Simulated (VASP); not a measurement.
# CrO2: structure and properties in VASP, part 3 of 8

Wanted: the relaxed cell of CrO2 and its properties. The start is a cell from a database of measured crystal structures.

VASP 6.6.1; AM05, spin-polarised from an antiferromagnetic start; plane waves and PAW (Cr_pv, O).

Still holding for the runs below: The magnetic state follows from one typed start and may not be the lowest. The k-mesh is coarse for a metal. Oxides and halides of Cr are often magnetic insulators, and a metal at this level, without U or exact exchange, may be an artefact.

So far. Step 3 (Full relaxation (AM05)): It ends with a largest force of 0.002 eV/Å and a pressure of -0.01 GPa. The volume lies -2.1 % from that of the database's start, which holds the thermal and zero-point expansion of its experiment. Step 4 (Second relaxation): It ends with a largest force of 0.002 eV/Å and a pressure of 0.06 GPa. The volume moved by only 0.02 %, so the volume is settled.

### Step 5. Density, ELF and potential (AM05)

A single point on the relaxed cell gives a clean self-consistent state, with density, ELF and potential written out.

INCAR reads:

```
SYSTEM = CrO2
PREC = Accurate
ENCUT = 520
EDIFF = 1E-06
NELM = 100
ISMEAR = 0
SIGMA = 0.05
LREAL = .FALSE.
ALGO = Normal
GGA = AM
NBANDS = 33
ISPIN = 2
MAGMOM = 3 -3 0 0 0 0
LMAXMIX = 4
LORBIT = 11
LWAVE = .FALSE.
LCHARG = .TRUE.
ISIF = 2
LELF = .TRUE.
LVHAR = .TRUE.
```

POSCAR reads:

```
CrO2
1.0
    4.4292283990      0.0000000000      0.0000000000
    0.0000000000      4.4292283990      0.0000000000
    0.0000000000      0.0000000000      2.8442225182
Cr O
2 4
Direct
    0.5000000000      0.5000000000      0.5000000000
    0.0000000000      0.0000000000      0.0000000000
    0.8049222138      0.1950777862      0.5000000000
    0.6950777862      0.6950777862      0.0000000000
    0.1950777862      0.8049222138      0.5000000000
    0.3049222138      0.3049222138      0.0000000000
```

KPOINTS reads:

```
Automatic mesh
0
Gamma
5 5 7
0 0 0
```

The projector-augmented-wave data sets are Cr_pv and O (PBE family, release 64).

Run with:

```
> mpirun -np 2 vasp_std
```

What it wrote:

```text
[banner, memory and clock lines left out]
running    2 mpi-ranks, on    1 nodes
 distrk:  each k-point on    2 cores,    1 groups
 distr:  one band on    1 cores,    2 groups

 POSCAR found type information on POSCAR CrO
 POSCAR found :  2 types and       6 ions
 [... a notice as in an earlier step ...]

 LDA part: xc-table for (Slater+PW92), standard interpolation
|                                                                             |
|           W    W    AA    RRRRR   N    N  II  N    N   GGGG   !!!           |
|           W    W   A  A   R    R  NN   N  II  NN   N  G    G  !!!           |
|           W    W  A    A  R    R  N N  N  II  N N  N  G       !!!           |
|           W WW W  AAAAAA  RRRRR   N  N N  II  N  N N  G  GGG   !            |
|           WW  WW  A    A  R   R   N   NN  II  N   NN  G    G                |
|           W    W  A    A  R    R  N    N  II  N    N   GGGG   !!!           |
|                                                                             |
|     The number of bands has been changed from the values supplied in        |
|     The orbitals not found in the WAVECAR file will be initialized with     |
|     random numbers, which is usually adequate. For correlated               |
|     calculations, however, you should redo the groundstate calculation.     |
|     I found NBANDS = 33. Now, NBANDS = 34.                                  |
|                                                                             |

 POSCAR, INCAR and KPOINTS ok, starting setup
 FFT: planning ... GRIDC
 FFT: planning ... GRID_SOFT
 FFT: planning ... GRID
 WAVECAR not read
 entering main loop
       N       E                     dE             d eps       ncg     rms          rms(c)
DAV:   1     0.593380711203E+03    0.59338E+03   -0.25947E+04  3264   0.159E+03
DAV:   2    -0.136589434322E+02   -0.60704E+03   -0.55687E+03  3562   0.479E+02
DAV:   3    -0.648155977670E+02   -0.51157E+02   -0.50063E+02  3420   0.152E+02
DAV:   4    -0.658064371146E+02   -0.99084E+00   -0.98672E+00  3772   0.215E+01
DAV:   5    -0.658319930583E+02   -0.25556E-01   -0.25534E-01  4286   0.311E+00    0.450E+01
DAV:   6    -0.584605090579E+02    0.73715E+01   -0.69609E+01  3802   0.902E+01    0.367E+01
DAV:   7    -0.538662861364E+02    0.45942E+01   -0.51455E+01  3602   0.913E+01    0.193E+01
DAV:   8    -0.515499171326E+02    0.23164E+01   -0.53046E+00  3578   0.220E+01    0.718E+00
DAV:   9    -0.512618968344E+02    0.28802E+00   -0.74986E-01  4048   0.906E+00    0.254E+00
DAV:  10    -0.512745047235E+02   -0.12608E-01   -0.13841E-01  3888   0.257E+00    0.155E+00
DAV:  11    -0.512784705724E+02   -0.39658E-02   -0.17214E-02  3594   0.136E+00    0.868E-01
DAV:  12    -0.512739618072E+02    0.45088E-02   -0.64070E-03  3648   0.104E+00    0.328E-01
DAV:  13    -0.512737580465E+02    0.20376E-03   -0.17666E-03  3856   0.344E-01    0.121E-01
DAV:  14    -0.512737405509E+02    0.17496E-04   -0.11079E-04  3544   0.935E-02    0.690E-02
DAV:  15    -0.512737204730E+02    0.20078E-04   -0.53733E-05  3472   0.867E-02    0.317E-02
DAV:  16    -0.512737157082E+02    0.47648E-05   -0.29016E-05  3804   0.350E-02    0.119E-02
DAV:  17    -0.512737167646E+02   -0.10564E-05   -0.19840E-06  2774   0.145E-02    0.995E-03
DAV:  18    -0.512737160288E+02    0.73580E-06   -0.22994E-06  2590   0.214E-02
   1 F= -.51273716E+02 E0= -.51271920E+02  d E =-.359286E-02  mag=    -0.0000
```

Wall time 57 s (2 MPI ranks of Intel Xeon Platinum 8488C (Sapphire Rapids), shared host); peak memory 0.34 GiB; 1.9 min of CPU time.

From OUTCAR (step 5):

```text
  LATTYP: Found a simple tetragonal cell.
 ALAT       =     4.4292283990
 C/A-ratio  =     0.6421485329

 Found     24 irreducible k-points:

   k-points           NKPTS =     24   k-points in BZ     NKDIM =     24   number of bands    NBANDS=     34

   NELECT =      48.0000    total number of electrons

 E-fermi :   5.8707

 spin component 1
 k-point     1 :       0.0000    0.0000    0.0000
  band No.  band energies     occupation
    ...
     21       4.4726      1.00000
     22       4.7264      1.00000
     23       4.8460      1.00000
     24       5.0824      1.00000
     25       5.8075      0.96310
     26       6.3479      0.00000
     27       6.7063      0.00000
     28       7.8854      0.00000
     29       8.3164      0.00000
     30      10.0658      0.00000
    ...

 k-point     2 :       0.2000    0.0000    0.0000
  band No.  band energies     occupation
    ...
     20       3.7257      1.00000
     21       4.0474      1.00000
     22       4.6466      1.00000
     23       5.1179      1.00000
     24       5.3556      1.00000
     25       6.0750      0.00000
     26       6.7730      0.00000
     27       6.9406      0.00000
     28       8.1393      0.00000
     29       8.2248      0.00000
    ...

 k-point     3 :       0.4000    0.0000    0.0000
  band No.  band energies     occupation
    ...
     20       3.1426      1.00000
     21       3.8785      1.00000
     22       4.2353      1.00000
     23       5.3349      1.00000
     24       5.6753      1.00000
     25       6.4435      0.00000
     26       7.1297      0.00000
     27       7.3206      0.00000
     28       7.9354      0.00000
     29       8.9979      0.00000
    ...

 k-point     4 :       0.2000    0.2000    0.0000
  band No.  band energies     occupation
    ...
     20       3.6782      1.00000
     21       3.7322      1.00000
     22       4.6189      1.00000
     23       5.0902      1.00000
     24       5.2393      1.00000
     25       6.3344      0.00000
     26       6.4685      0.00000
     27       7.3302      0.00000
     28       8.1341      0.00000
     29       8.4737      0.00000
    ...

  Total        0.0188655      0.0188655      0.0382619     -0.0000000      0.0000000      0.0000000
  in kB        0.5416994      0.5416994      1.0986462     -0.0000000      0.0000000      0.0000000
  external PRESSURE =       0.7273484 kB  Pullay stress =       0.0000000 kB

  energy-cutoff  :      520.00
  volume of cell :       55.80
      direct lattice vectors                 reciprocal lattice vectors
     4.429228399  0.000000000  0.000000000     0.225772959  0.000000000  0.000000000
     0.000000000  4.429228399  0.000000000     0.000000000  0.225772959  0.000000000
     0.000000000  0.000000000  2.844222518     0.000000000  0.000000000  0.351589931

 POSITION                                       TOTAL-FORCE (eV/Angst)
 -----------------------------------------------------------------------------------
      2.21461      2.21461      1.42211         0.000000      0.000000     -0.000000
      0.00000      0.00000      0.00000         0.000000      0.000000     -0.000000
      3.56518      0.86404      1.42211        -0.001696      0.001696     -0.000000
      3.07866      3.07866      0.00000         0.001696      0.001696     -0.000000
      0.86404      3.56518      1.42211         0.001696     -0.001696     -0.000000
      1.35057      1.35057      0.00000        -0.001696     -0.001696      0.000000
 -----------------------------------------------------------------------------------
    total drift:                                0.000000      0.000000      0.000000

  FREE ENERGIE OF THE ION-ELECTRON SYSTEM (eV)
  ---------------------------------------------------
  free  energy   TOTEN  =       -51.2737160288 eV

  energy  without entropy=      -51.2701231661  energy(sigma->0) =      -51.27191960

 magnetization (x)
# of ion       s       p       d       tot
------------------------------------------
    1        0.007   0.015   1.706   1.729
    2       -0.007  -0.015  -1.706  -1.729
    3        0.001   0.033   0.000   0.034
    4       -0.001  -0.033   0.000  -0.034
    5        0.001   0.033   0.000   0.034
    6       -0.001  -0.033   0.000  -0.034
--------------------------------------------------
tot          0.000   0.000  -0.000  -0.000

[... 6 parts as in an earlier step ...]

[... 8 further parts left out ...]
```

With spin, VASP writes an ELF for each channel.

This step gave:

- SCF cycles: 18
- bands: 34
- pressure: 0.07273 GPa

Valence electrons inside each PAW sphere by angular momentum. Sphere charges, by row:

| atom | s (e) | p (e) | d (e) | tot (e) |
| --- | --- | --- | --- | --- |
| Cr1 | 0.368 | 6.498 | 4.112 | 10.98 |
| Cr2 | 0.368 | 6.498 | 4.112 | 10.98 |
| O3 | 1.569 | 3.457 | 0 | 5.026 |
| O4 | 1.569 | 3.457 | 0 | 5.026 |
| O5 | 1.569 | 3.457 | 0 | 5.026 |
| O6 | 1.569 | 3.457 | 0 | 5.026 |

Spin density in the ab plane at fractional z = 0.000, with atoms of Cr and O within 0.2 Å of it.

Ten even steps from '0' (-2.1 e/Å³) to '9' (0.1 e/Å³), each cell a mean:
```
13799999999984
66899999999998
89999999999999
99999999999999
99999999999999
99999999999999
99999999999999
99999999999999
99999999999999
99999999999999
99999999999999
89999999999987
47999999999963
04899999999861
```
Columns run along a (4.4 Å), rows up along b (4.4 Å). Atoms in or near the plane, at fractional coordinates: Cr at (0.00, 0.00), O at (0.70, 0.70), O at (0.30, 0.30).

Valence density in the ab plane at fractional z = 0.000, with atoms of Cr and O within 0.2 Å of it. It is the smooth field of the valence electrons, not physical close to the nuclei.

Ten even steps from '0' (0 e/Å³) to '9' (11 e/Å³), each cell a mean:
```
85100000000026
32000000000012
00000000122100
00000000255200
00000000255200
00000000122100
00000000000000
00011100000000
00034310000000
00146410000000
00134310000000
11011000000001
63100000000025
96100000000038
```
Columns run along a (4.4 Å), rows up along b (4.4 Å). Atoms in or near the plane, at fractional coordinates: Cr at (0.00, 0.00), O at (0.70, 0.70), O at (0.30, 0.30).

Electrostatic potential energy in the ab plane at fractional z = 0.000, with atoms of Cr and O within 0.2 Å of it. With pseudopotentials it is smooth inside the atoms' cores, unlike the true potential.

Ten even steps from '_' (-55 eV) to '@' (5 eV), each cell a mean:
```
__..==%%@@@@@@@@@@@@@@**::__
::--**%%@@@@@@@@@@%%%%##++::
**##%%@@@@@@@@@@##----**##**
@@@@@@@@@@@@@@%%--____--%%@@
@@@@@@@@@@@@@@%%--____--%%@@
@@@@@@@@@@@@@@%%##----##@@@@
@@@@@@@@@@@@@@%%%%%%%%@@@@@@
@@@@@@##**##%%@@@@@@@@@@@@@@
@@@@%%::__..##@@@@@@@@@@@@@@
@@@@##______**@@@@@@@@@@@@@@
##%%##::__::##@@@@@@@@@@%%%%
--==######%%@@@@@@@@@@%%**==
__..==%%@@@@@@@@@@@@@@##--..
____--##@@@@@@@@@@@@@@**::__
```
Columns run along a (4.4 Å; values clipped at the 3rd and 97th percentile), rows up along b (4.4 Å). Atoms in or near the plane, at fractional coordinates: Cr at (0.00, 0.00), O at (0.70, 0.70), O at (0.30, 0.30).

In this run the pressure is 0.07 GPa, small enough to go on.

(Continued in part 4 of 8.)

[Lines on the potential files, build, host, timing and source positions are cut from VASP's logs without a mark.]

[Logs are printed without paths, hosts, clocks, repeated set-up lines and the standing remarks that a program may print on its own settings, such as how far it seeks lower states.]

[Hosts, paths, dates, database ids (printed as entryN), source tags and the programs' standing remarks are cut or masked in the printed files.]

[A measured line is paired with the nearest computed mode of its activity, which favours agreement.]

[In band tables of VASP the shares of atoms and orbitals are scaled to a sum of 1 inside the atoms' spheres.]
